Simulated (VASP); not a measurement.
# AgI (Fm-3m): band edges, masses and strain, part 5 of 6

Wanted: where the band edges of AgI lie, how heavy the carriers are and how strain moves the gap. The start is a computed cell from the Materials Project.

VASP 6.6.1, plane waves and PAW; the level of theory is named at each step.

So far, least gap on mesh and path (eV): step 3 (bands on a dense mesh, LDA) 0.539; step 5 (bands with spin-orbit coupling, LDA, spin-orbit coupling) 0.288; step 8 (bands on the mesh of the strain series, LDA) 0.539; step 10 (bands of the strained cell, strain hydrostatic -0.5 %, LDA) 0.501.

## Step 12: Bands of the strained cell, strain hydrostatic 0.5 %

Level of this step: LDA; plane waves and PAW (Ag, I) (VASP).

File INCAR:

```
SYSTEM = AgI
PREC = Accurate
ENCUT = 400
EDIFF = 1E-06
NELM = 100
ISMEAR = 0
SIGMA = 0.02
LREAL = .FALSE.
ALGO = Normal
GGA = CA
NBANDS = 21
LASPH = .TRUE.
LORBIT = 11
LWAVE = .FALSE.
LCHARG = .FALSE.
KPAR = 4
ISIF = 2
```

File POSCAR:

```
AgI
1.0
    0.0000000000      3.0999225000      3.0999225000
    3.0999225000      0.0000000000      3.0999225000
    3.0999225000      3.0999225000      0.0000000000
Ag I
1 1
Direct
    0.0000000000      0.0000000000      0.0000000000
    0.5000000000      0.5000000000      0.5000000000
```

File KPOINTS:

```
Automatic mesh
0
Gamma
8 8 8
0 0 0
```

File KPOINTS_OPT:

```
Line mode
16
Line-mode
Reciprocal
  0.00000000   0.00000000   0.00000000 GAMMA
  0.50000000   0.00000000   0.50000000 X

  0.50000000   0.00000000   0.50000000 X
  0.50000000   0.25000000   0.75000000 W

  0.50000000   0.25000000   0.75000000 W
  0.37500000   0.37500000   0.75000000 K

  0.37500000   0.37500000   0.75000000 K
  0.00000000   0.00000000   0.00000000 GAMMA

  0.00000000   0.00000000   0.00000000 GAMMA
  0.50000000   0.50000000   0.50000000 L

  0.50000000   0.50000000   0.50000000 L
  0.62500000   0.25000000   0.62500000 U

  0.62500000   0.25000000   0.62500000 U
  0.50000000   0.25000000   0.75000000 W

  0.50000000   0.25000000   0.75000000 W
  0.50000000   0.50000000   0.50000000 L

  0.50000000   0.50000000   0.50000000 L
  0.37500000   0.37500000   0.75000000 K

  0.62500000   0.25000000   0.62500000 U
  0.50000000   0.00000000   0.50000000 X
```

PAW data sets: Ag and I (LDA family, release 64).

Launch:

```console
$ mpirun -np 4 vasp_std
```

The program printed:

```text
[... set-up lines as in an earlier step ...]
 entering main loop
       N       E                     dE             d eps       ncg     rms          rms(c)
DAV:   1     0.799189949049E+02    0.79919E+02   -0.65099E+03  1250   0.590E+02
DAV:   2    -0.295465339674E+01   -0.82874E+02   -0.76429E+02  1421   0.152E+02
DAV:   3    -0.594392153187E+01   -0.29893E+01   -0.29739E+01  1473   0.286E+01
DAV:   4    -0.598204701521E+01   -0.38125E-01   -0.38121E-01  1533   0.326E+00
[...]
DAV:   9    -0.588300450283E+01    0.52608E-04   -0.84915E-05  1621   0.105E-01    0.413E-02
DAV:  10    -0.588300612295E+01   -0.16201E-05   -0.12048E-05  1358   0.277E-02    0.107E-02
DAV:  11    -0.588300645437E+01   -0.33142E-06   -0.15706E-06  1395   0.724E-03
   1 F= -.58830065E+01 E0= -.58830065E+01  d E =-.878194E-29
 Start KPOINTS_OPT (optional k-point list driver)
k-point batch [1-29\160]
       N       E                     dE             ncg
DAV:   1     0.267335519256E+04   -0.82684E+04     1250
DAV:   2     0.253063180771E+03   -0.24203E+04     1383
DAV:   3     0.167401554174E+03   -0.85662E+02     1452
DAV:   4     0.166313802748E+03   -0.10878E+01     1581
DAV:   5     0.166299595040E+03   -0.14208E-01     1536
DAV:   6     0.166299187205E+03   -0.40784E-03     1497
DAV:   7     0.166299174308E+03   -0.12897E-04     1454
DAV:   8     0.166299173932E+03   -0.37534E-06     1024
[...]
k-point batch [146-160\160]
       N       E                     dE             ncg
DAV:   1     0.845212337817E+04   -0.67353E+04      638
DAV:   2     0.722035473258E+04   -0.12318E+04      710
DAV:   3     0.717837976893E+04   -0.41975E+02      771
DAV:   4     0.717781201156E+04   -0.56776E+00      809
DAV:   5     0.717780288841E+04   -0.91232E-02      841
DAV:   6     0.717780261024E+04   -0.27817E-03      749
DAV:   7     0.717780260081E+04   -0.94309E-05      801
DAV:   8     0.717780260050E+04   -0.30574E-06      567
```

The job ended after 15 s (4 MPI ranks of Intel Xeon 6975P-C (Granite Rapids), shared host; peak memory 0.64 GiB).

From OUTCAR (step 12):

```text
  Total       -2.1091038     -2.1091038     -2.1091038     -0.0000000      0.0000000     -0.0000000
  in kB      -56.7186702    -56.7186702    -56.7186702     -0.0000000      0.0000000     -0.0000000
  external PRESSURE =     -56.7186702 kB  Pullay stress =       0.0000000 kB

 POSITION                                       TOTAL-FORCE (eV/Angst)
 -----------------------------------------------------------------------------------
      0.00000      0.00000      0.00000        -0.000000      0.000000     -0.000000
      3.09992      3.09992      3.09992         0.000000     -0.000000      0.000000
 -----------------------------------------------------------------------------------
    total drift:                               -0.000000      0.000000      0.000000

  FREE ENERGIE OF THE ION-ELECTRON SYSTEM (eV)
  ---------------------------------------------------
  free  energy   TOTEN  =        -5.8830064544 eV

  energy  without entropy=       -5.8830064544  energy(sigma->0) =       -5.88300645

[... 2 parts as in an earlier step ...]

[... 1 further part left out ...]
[key lines of the parts left out:]
E-fermi :   4.2808
```

The electronic bands at the labelled points (eV, zero at the valence-band top; v1 is the highest filled band, c1 the lowest empty one):

```tsv
point	v4	v3	v2	v1	c1	c2	c3	c4
Γ	-3.06	-1.23	-1.23	-1.23	0.74	8.13	8.13	8.13
0.47 of the way	-3.05	-1.78	-1.52	-1.52	2.78	5.63	6.38	7.93
X	-2.79	-2.65	-2.27	-2.27	0.58	5.59	8.93	9.57
0.47 of the way	-2.73	-2.69	-2.29	-1.99	1.43	5.88	7.86	8.29
W	-2.73	-2.46	-2.46	-1.88	2.92	5.81	6.89	6.89
0.47 of the way	-2.81	-2.52	-2.35	-1.60	2.50	5.98	6.83	7.46
K	-2.82	-2.53	-2.33	-1.22	1.97	5.95	7.68	7.79
0.53 of the way	-2.93	-2.29	-1.55	-0.17	3.46	5.28	6.18	6.39
Γ	-3.06	-1.23	-1.23	-1.23	0.74	8.13	8.13	8.13
0.47 of the way	-2.98	-2.47	-0.63	-0.63	2.69	6.03	6.68	6.68
L	-2.87	-2.55	0.00	0.00	3.29	5.30	5.30	5.59
0.47 of the way	-2.86	-2.56	-1.03	-0.40	3.39	4.63	6.05	7.16
U	-2.82	-2.53	-2.33	-1.22	1.97	5.95	7.68	7.79
0.47 of the way	-2.81	-2.52	-2.34	-1.53	2.40	5.98	6.93	7.53
W	-2.73	-2.46	-2.46	-1.88	2.92	5.81	6.89	6.89
0.47 of the way	-2.85	-2.56	-1.42	-0.80	3.35	4.69	6.66	7.19
L	-2.87	-2.55	0.00	0.00	3.29	5.30	5.30	5.59
0.47 of the way	-2.86	-2.56	-1.03	-0.40	3.39	4.63	6.05	7.16
K	-2.82	-2.53	-2.33	-1.22	1.97	5.95	7.68	7.79
jump to U	-2.82	-2.53	-2.33	-1.22	1.97	5.95	7.68	7.79
0.47 of the way	-2.80	-2.71	-2.31	-1.84	1.10	5.76	8.52	8.82
X	-2.79	-2.65	-2.27	-2.27	0.58	5.59	8.93	9.57
```

Of the projections kept (Ag, I), the largest for each band there; the rest of the weight can lie on other orbitals:

```tsv
point	v4	v3	v2	v1	c1	c2	c3	c4
Γ	Ag 1.00	I 0.96	I 0.96	I 0.96	Ag 0.65	I 0.63	I 0.63	I 0.63
X	Ag 1.00	Ag 0.97	I 0.92	I 0.92	Ag 0.87	Ag 0.57	I 0.77	Ag 0.60
W	Ag 0.98	Ag 0.74	Ag 0.74	Ag 0.76	Ag 0.57	Ag 0.70	I 0.77	I 0.77
K	Ag 1.00	Ag 0.87	Ag 0.84	I 0.53	Ag 0.72	I 0.64	Ag 0.56	I 0.81
Γ	Ag 1.00	I 0.96	I 0.96	I 0.96	Ag 0.65	I 0.63	I 0.63	I 0.63
L	Ag 1.00	Ag 0.94	I 0.58	I 0.58	Ag 0.51	Ag 0.67	Ag 0.67	Ag 0.60
```

Between step 8 and this run (strain hydrostatic 0.5 %) the value for the least gap on mesh and path moves from 0.539 eV to 0.576 eV.

## Step 13: Strained cell, atoms relaxed, strain along x -0.5 %

Changes to INCAR since step 12:

```diff
@@ -10,3 +10,3 @@
 GGA = CA
-NBANDS = 21
+NBANDS = 15
 LASPH = .TRUE.
@@ -16,2 +16,5 @@
 KPAR = 4
+IBRION = 2
+NSW = 30
 ISIF = 2
+EDIFFG = -0.003
```

File POSCAR:

```
AgI
1.0
    0.0000000000      3.0845000000      3.0845000000
    3.0690775000      0.0000000000      3.0845000000
    3.0690775000      3.0845000000      0.0000000000
Ag I
1 1
Direct
    0.0000000000      0.0000000000      0.0000000000
    0.5000000000      0.5000000000      0.5000000000
```

KPOINTS is that of step 12.

Launch:

```console
$ mpirun -np 4 vasp_std
```

The program printed:

```text
[... set-up lines as in an earlier step ...]
 entering main loop
       N       E                     dE             d eps       ncg     rms          rms(c)
DAV:   1     0.756059781386E+02    0.75606E+02   -0.68249E+03  1850   0.826E+02
DAV:   2    -0.341070545085E+01   -0.79017E+02   -0.73719E+02  2155   0.183E+02
DAV:   3    -0.598754385362E+01   -0.25768E+01   -0.25710E+01  2176   0.344E+01
DAV:   4    -0.602235101678E+01   -0.34807E-01   -0.34806E-01  2685   0.392E+00
[...]
DAV:  10    -0.592190997266E+01   -0.23895E-05   -0.14554E-05  2078   0.396E-02    0.162E-02
DAV:  11    -0.592191125182E+01   -0.12792E-05   -0.31560E-06  2218   0.104E-02    0.653E-03
DAV:  12    -0.592191109890E+01    0.15292E-06   -0.35144E-07  1221   0.436E-03
   1 F= -.59219111E+01 E0= -.59219111E+01  d E =-.592191E+01
[...]
reached required accuracy - stopping structural energy minimisation
```

Elapsed: 4 s, on 4 MPI ranks; peak memory 0.6 GiB.

From OUTCAR (step 13):

```text
  Total       -1.8853044     -1.9002606     -1.9002606      0.0000000      0.0000000      0.0000000
  in kB      -51.7231153    -52.1334353    -52.1334353      0.0000000      0.0000000      0.0000000
  external PRESSURE =     -51.9966620 kB  Pullay stress =       0.0000000 kB

 POSITION                                       TOTAL-FORCE (eV/Angst)
 -----------------------------------------------------------------------------------
      0.00000      0.00000      0.00000         0.000000     -0.000000     -0.000000
      3.06908      3.08450      3.08450         0.000000      0.000000      0.000000
 -----------------------------------------------------------------------------------
    total drift:                                0.000000      0.000000      0.000000

  FREE ENERGIE OF THE ION-ELECTRON SYSTEM (eV)
  ---------------------------------------------------
  free  energy   TOTEN  =        -5.9219110989 eV

  energy  without entropy=       -5.9219110989  energy(sigma->0) =       -5.92191110

[... 1 part as in an earlier step ...]

[... 3 further parts left out ...]
[key lines of the parts left out:]
E-fermi :   4.5361
```

The run keeps the 16 symmetry operations of its start, so it cannot find a distortion of lower symmetry.

The forces vanish from the start, and no atom moves.

## Step 14: Bands of the strained cell, strain along x -0.5 %

Changes to INCAR since step 13:

```diff
@@ -10,3 +10,3 @@
 GGA = CA
-NBANDS = 15
+NBANDS = 21
 LASPH = .TRUE.
@@ -16,5 +16,2 @@
 KPAR = 4
-IBRION = 2
-NSW = 30
 ISIF = 2
-EDIFFG = -0.003
```

POSCAR is that of step 13.

KPOINTS is that of step 13.

File KPOINTS_OPT:

```
Line mode
16
Line-mode
Reciprocal
  0.00000000   0.00000000   0.00000000 GAMMA
  0.50000000   0.00000000   0.50000000 X

  0.50000000   0.00000000   0.50000000 X
  0.75251888   0.25251888   0.50000000 Y

  0.75251888   0.25251888   0.50000000 Y
  0.75251888   0.37625944   0.37625944 S

  0.75251888   0.37625944   0.37625944 S
  0.00000000   0.00000000   0.00000000 GAMMA

  0.00000000   0.00000000   0.00000000 GAMMA
  0.00000000  -0.50000000  -0.50000000 Z

  0.00000000  -0.50000000  -0.50000000 Z
  0.24748112  -0.37625944  -0.37625944 S1

  0.24748112  -0.37625944  -0.37625944 S1
  0.50000000   0.00000000   0.00000000 N

  0.50000000   0.00000000   0.00000000 N
  0.50000000  -0.25000000   0.25000000 P

  0.50000000  -0.25000000   0.25000000 P
  0.24748112  -0.50000000  -0.25251888 Y1

  0.24748112  -0.50000000  -0.25251888 Y1
  0.00000000  -0.50000000  -0.50000000 Z

  0.50000000   0.00000000   0.50000000 X
  0.50000000  -0.25000000   0.25000000 P
```

Launch:

```console
$ mpirun -np 4 vasp_std
```

The program printed:

```text
[... set-up lines as in an earlier step ...]
 entering main loop
       N       E                     dE             d eps       ncg     rms          rms(c)
DAV:   1     0.782568990348E+02    0.78257E+02   -0.65238E+03  2542   0.591E+02
DAV:   2    -0.293155346152E+01   -0.81188E+02   -0.75082E+02  2877   0.150E+02
DAV:   3    -0.598306229180E+01   -0.30515E+01   -0.30322E+01  2980   0.287E+01
DAV:   4    -0.602183011875E+01   -0.38768E-01   -0.38762E-01  3100   0.329E+00
[...]
DAV:   9    -0.592190942545E+01    0.51348E-04   -0.81555E-05  3352   0.102E-01    0.403E-02
DAV:  10    -0.592191077580E+01   -0.13503E-05   -0.10780E-05  2873   0.257E-02    0.108E-02
DAV:  11    -0.592191114673E+01   -0.37093E-06   -0.14610E-06  2846   0.674E-03
   1 F= -.59219111E+01 E0= -.59219111E+01  d E =-.146375E-11
 Start KPOINTS_OPT (optional k-point list driver)
k-point batch [1-59\176]
       N       E                     dE             ncg
DAV:   1     0.540579215190E+04   -0.19994E+05     2598
DAV:   2     0.656963470731E+03   -0.47488E+04     2818
DAV:   3     0.488572821513E+03   -0.16839E+03     3063
DAV:   4     0.486425948357E+03   -0.21469E+01     3121
DAV:   5     0.486389932187E+03   -0.36016E-01     3199
DAV:   6     0.486388833974E+03   -0.10982E-02     3013
DAV:   7     0.486388798287E+03   -0.35687E-04     3042
DAV:   8     0.486388797217E+03   -0.10705E-05     2096
DAV:   9     0.486388797098E+03   -0.11901E-06     1989
[...]
k-point batch [119-176\176]
       N       E                     dE             ncg
DAV:   1     0.559535135060E+04   -0.26010E+05     2556
DAV:   2     0.964023483544E+03   -0.46313E+04     2757
DAV:   3     0.808999724136E+03   -0.15502E+03     3081
DAV:   4     0.806977390441E+03   -0.20223E+01     3007
DAV:   5     0.806945531741E+03   -0.31859E-01     3189
DAV:   6     0.806944534506E+03   -0.99723E-03     2939
DAV:   7     0.806944503609E+03   -0.30897E-04     3011
DAV:   8     0.806944502652E+03   -0.95676E-06     2072
```

Wall time 14 s (4 MPI ranks); peak memory 0.75 GiB.

Parts of OUTCAR (step 14):

```text
  Total       -1.8815707     -1.8964919     -1.8964919     -0.0000000      0.0000000     -0.0000000
  in kB      -51.6206812    -52.0300419    -52.0300419     -0.0000000      0.0000000     -0.0000000
  external PRESSURE =     -51.8935883 kB  Pullay stress =       0.0000000 kB

 POSITION                                       TOTAL-FORCE (eV/Angst)
 -----------------------------------------------------------------------------------
      0.00000      0.00000      0.00000         0.000000      0.000000      0.000000
      3.06908      3.08450      3.08450         0.000000      0.000000      0.000000
 -----------------------------------------------------------------------------------
    total drift:                                0.000000      0.000000      0.000000

  FREE ENERGIE OF THE ION-ELECTRON SYSTEM (eV)
  ---------------------------------------------------
  free  energy   TOTEN  =        -5.9219111467 eV

  energy  without entropy=       -5.9219111467  energy(sigma->0) =       -5.92191115

[... 1 part as in an earlier step ...]

[... 2 further parts left out ...]
[key lines of the parts left out:]
E-fermi :   4.4825
```

Electronic bands along the path, in eV, zero at the valence-band top; v1 is the highest filled band, c1 the lowest empty one:

```tsv
point	v4	v3	v2	v1	c1	c2	c3	c4
Γ	-3.15	-1.31	-1.29	-1.29	0.74	8.10	8.10	8.12
0.53 of the way	-3.14	-1.90	-1.71	-1.69	2.45	5.99	6.14	8.07
X	-2.87	-2.71	-2.38	-2.35	0.52	5.54	9.00	9.59
0.47 of the way	-2.80	-2.78	-2.40	-2.06	1.41	5.85	7.83	8.31
Y	-2.80	-2.56	-2.54	-1.96	2.91	5.78	6.83	6.92
0.47 of the way	-2.89	-2.61	-2.43	-1.69	2.43	5.97	6.81	7.51
S	-2.91	-2.62	-2.41	-1.31	1.90	5.91	7.72	7.86
0.53 of the way	-3.01	-2.36	-1.64	-0.20	3.50	5.22	6.13	6.38
Γ	-3.15	-1.31	-1.29	-1.29	0.74	8.10	8.10	8.12
0.53 of the way	-3.13	-1.90	-1.69	-1.69	2.50	6.02	6.13	8.06
Z	-2.87	-2.71	-2.38	-2.38	0.50	5.52	9.05	9.62
0.47 of the way	-2.88	-2.82	-2.39	-2.02	0.92	5.65	8.70	9.01
S1	-2.91	-2.62	-2.41	-1.31	1.90	5.91	7.72	7.86
0.47 of the way	-2.94	-2.64	-1.30	-0.56	3.12	4.88	6.22	7.29
N	-2.95	-2.62	-0.03	0.00	3.22	5.23	5.26	5.67
0.47 of the way	-2.94	-2.64	-1.26	-0.66	3.53	4.45	6.37	7.20
P	-2.81	-2.53	-2.53	-1.96	2.98	5.81	6.87	6.87
0.47 of the way	-2.91	-2.61	-2.41	-1.27	1.97	5.94	7.67	7.79
Y1	-2.80	-2.56	-2.54	-1.96	2.91	5.78	6.83	6.92
0.53 of the way	-2.80	-2.78	-2.40	-2.08	1.36	5.81	7.91	8.37
Z	-2.87	-2.71	-2.38	-2.38	0.50	5.52	9.05	9.62
jump to X	-2.87	-2.71	-2.38	-2.35	0.52	5.54	9.00	9.59
0.47 of the way	-2.80	-2.77	-2.37	-2.07	1.41	5.83	7.95	8.33
P	-2.81	-2.53	-2.53	-1.96	2.98	5.81	6.87	6.87
```

Of the projections kept (Ag, I), the largest for each band there; the rest of the weight can lie on other orbitals:

```tsv
point	v4	v3	v2	v1	c1	c2	c3	c4
Γ	Ag 1.00	I 0.96	I 0.96	I 0.96	Ag 0.64	I 0.62	I 0.62	I 0.63
X	Ag 1.00	Ag 0.97	I 0.91	I 0.92	Ag 0.87	Ag 0.57	I 0.78	Ag 0.60
Y	Ag 0.97	Ag 0.76	Ag 0.75	Ag 0.77	Ag 0.57	Ag 0.70	I 0.77	I 0.77
S	Ag 1.00	Ag 0.88	Ag 0.85	I 0.53	Ag 0.72	I 0.64	Ag 0.56	I 0.82
Γ	Ag 1.00	I 0.96	I 0.96	I 0.96	Ag 0.64	I 0.62	I 0.62	I 0.63
Z	Ag 1.00	Ag 0.97	I 0.91	I 0.91	Ag 0.87	Ag 0.57	I 0.78	Ag 0.59
```

Between step 8 and this run (strain along x -0.5 %) the value for the least gap on mesh and path moves from 0.539 eV to 0.503 eV.

## Step 15: Strained cell, atoms relaxed, strain along x 0.5 %

Changes to INCAR since step 14:

```diff
@@ -10,3 +10,3 @@
 GGA = CA
-NBANDS = 21
+NBANDS = 15
 LASPH = .TRUE.
@@ -16,2 +16,5 @@
 KPAR = 4
+IBRION = 2
+NSW = 30
 ISIF = 2
+EDIFFG = -0.003
```

File POSCAR:

```
AgI
1.0
    0.0000000000      3.0845000000      3.0845000000
    3.0999225000      0.0000000000      3.0845000000
    3.0999225000      3.0845000000      0.0000000000
Ag I
1 1
Direct
    0.0000000000      0.0000000000      0.0000000000
    0.5000000000      0.5000000000      0.5000000000
```

KPOINTS is that of step 14.

Launch:

```console
$ mpirun -np 4 vasp_std
```

The program printed:

```text
[... set-up lines as in an earlier step ...]
 entering main loop
       N       E                     dE             d eps       ncg     rms          rms(c)
DAV:   1     0.754108359888E+02    0.75411E+02   -0.68711E+03  1874   0.826E+02
DAV:   2    -0.348806635675E+01   -0.78899E+02   -0.73663E+02  2155   0.183E+02
DAV:   3    -0.597055094037E+01   -0.24825E+01   -0.24780E+01  2169   0.342E+01
DAV:   4    -0.600277903492E+01   -0.32228E-01   -0.32227E-01  2635   0.385E+00
[...]
DAV:  10    -0.590295008238E+01   -0.24775E-05   -0.15282E-05  2127   0.409E-02    0.163E-02
DAV:  11    -0.590295138768E+01   -0.13053E-05   -0.32177E-06  2176   0.105E-02    0.656E-03
DAV:  12    -0.590295123023E+01    0.15745E-06   -0.35300E-07  1235   0.440E-03
   1 F= -.59029512E+01 E0= -.59029512E+01  d E =-.590295E+01
[...]
reached required accuracy - stopping structural energy minimisation
```

It took 4.4 s on 4 MPI ranks; peak memory 0.63 GiB.

Parts of OUTCAR (step 15):

```text
  Total       -2.0132209     -2.0029303     -2.0029303      0.0000000      0.0000000     -0.0000000
  in kB      -54.6829121    -54.4033997    -54.4033997      0.0000000      0.0000000     -0.0000000
  external PRESSURE =     -54.4965705 kB  Pullay stress =       0.0000000 kB

 POSITION                                       TOTAL-FORCE (eV/Angst)
 -----------------------------------------------------------------------------------
      0.00000      0.00000      0.00000         0.000000     -0.000000      0.000000
      3.09992      3.08450      3.08450         0.000000      0.000000     -0.000000
 -----------------------------------------------------------------------------------
    total drift:                                0.000000      0.000000      0.000000

  FREE ENERGIE OF THE ION-ELECTRON SYSTEM (eV)
  ---------------------------------------------------
  free  energy   TOTEN  =        -5.9029512302 eV

  energy  without entropy=       -5.9029512302  energy(sigma->0) =       -5.90295123

[... 2 parts as in an earlier step ...]

[... 2 further parts left out ...]
[key lines of the parts left out:]
E-fermi :   4.4304
```

The forces vanish from the start, and no atom moves.

(Continued in part 6 of 6.)

[Lines on the potential files, build, host, timing and source positions are cut from VASP's logs without a mark.]

[Logs are printed without paths, hosts, clocks, repeated set-up lines and the standing remarks that a program may print on its own settings, such as how far it seeks lower states.]

[Hosts, paths, dates, database ids (printed as entryN), source tags and the programs' standing remarks are cut or masked in the printed files.]

[In band tables of VASP the shares of atoms and orbitals are scaled to a sum of 1 inside the atoms' spheres.]

[Gaps and slopes under strain along one axis are those of the sampled path and mesh points; where strain splits equal valleys, another of them can be the edge.]
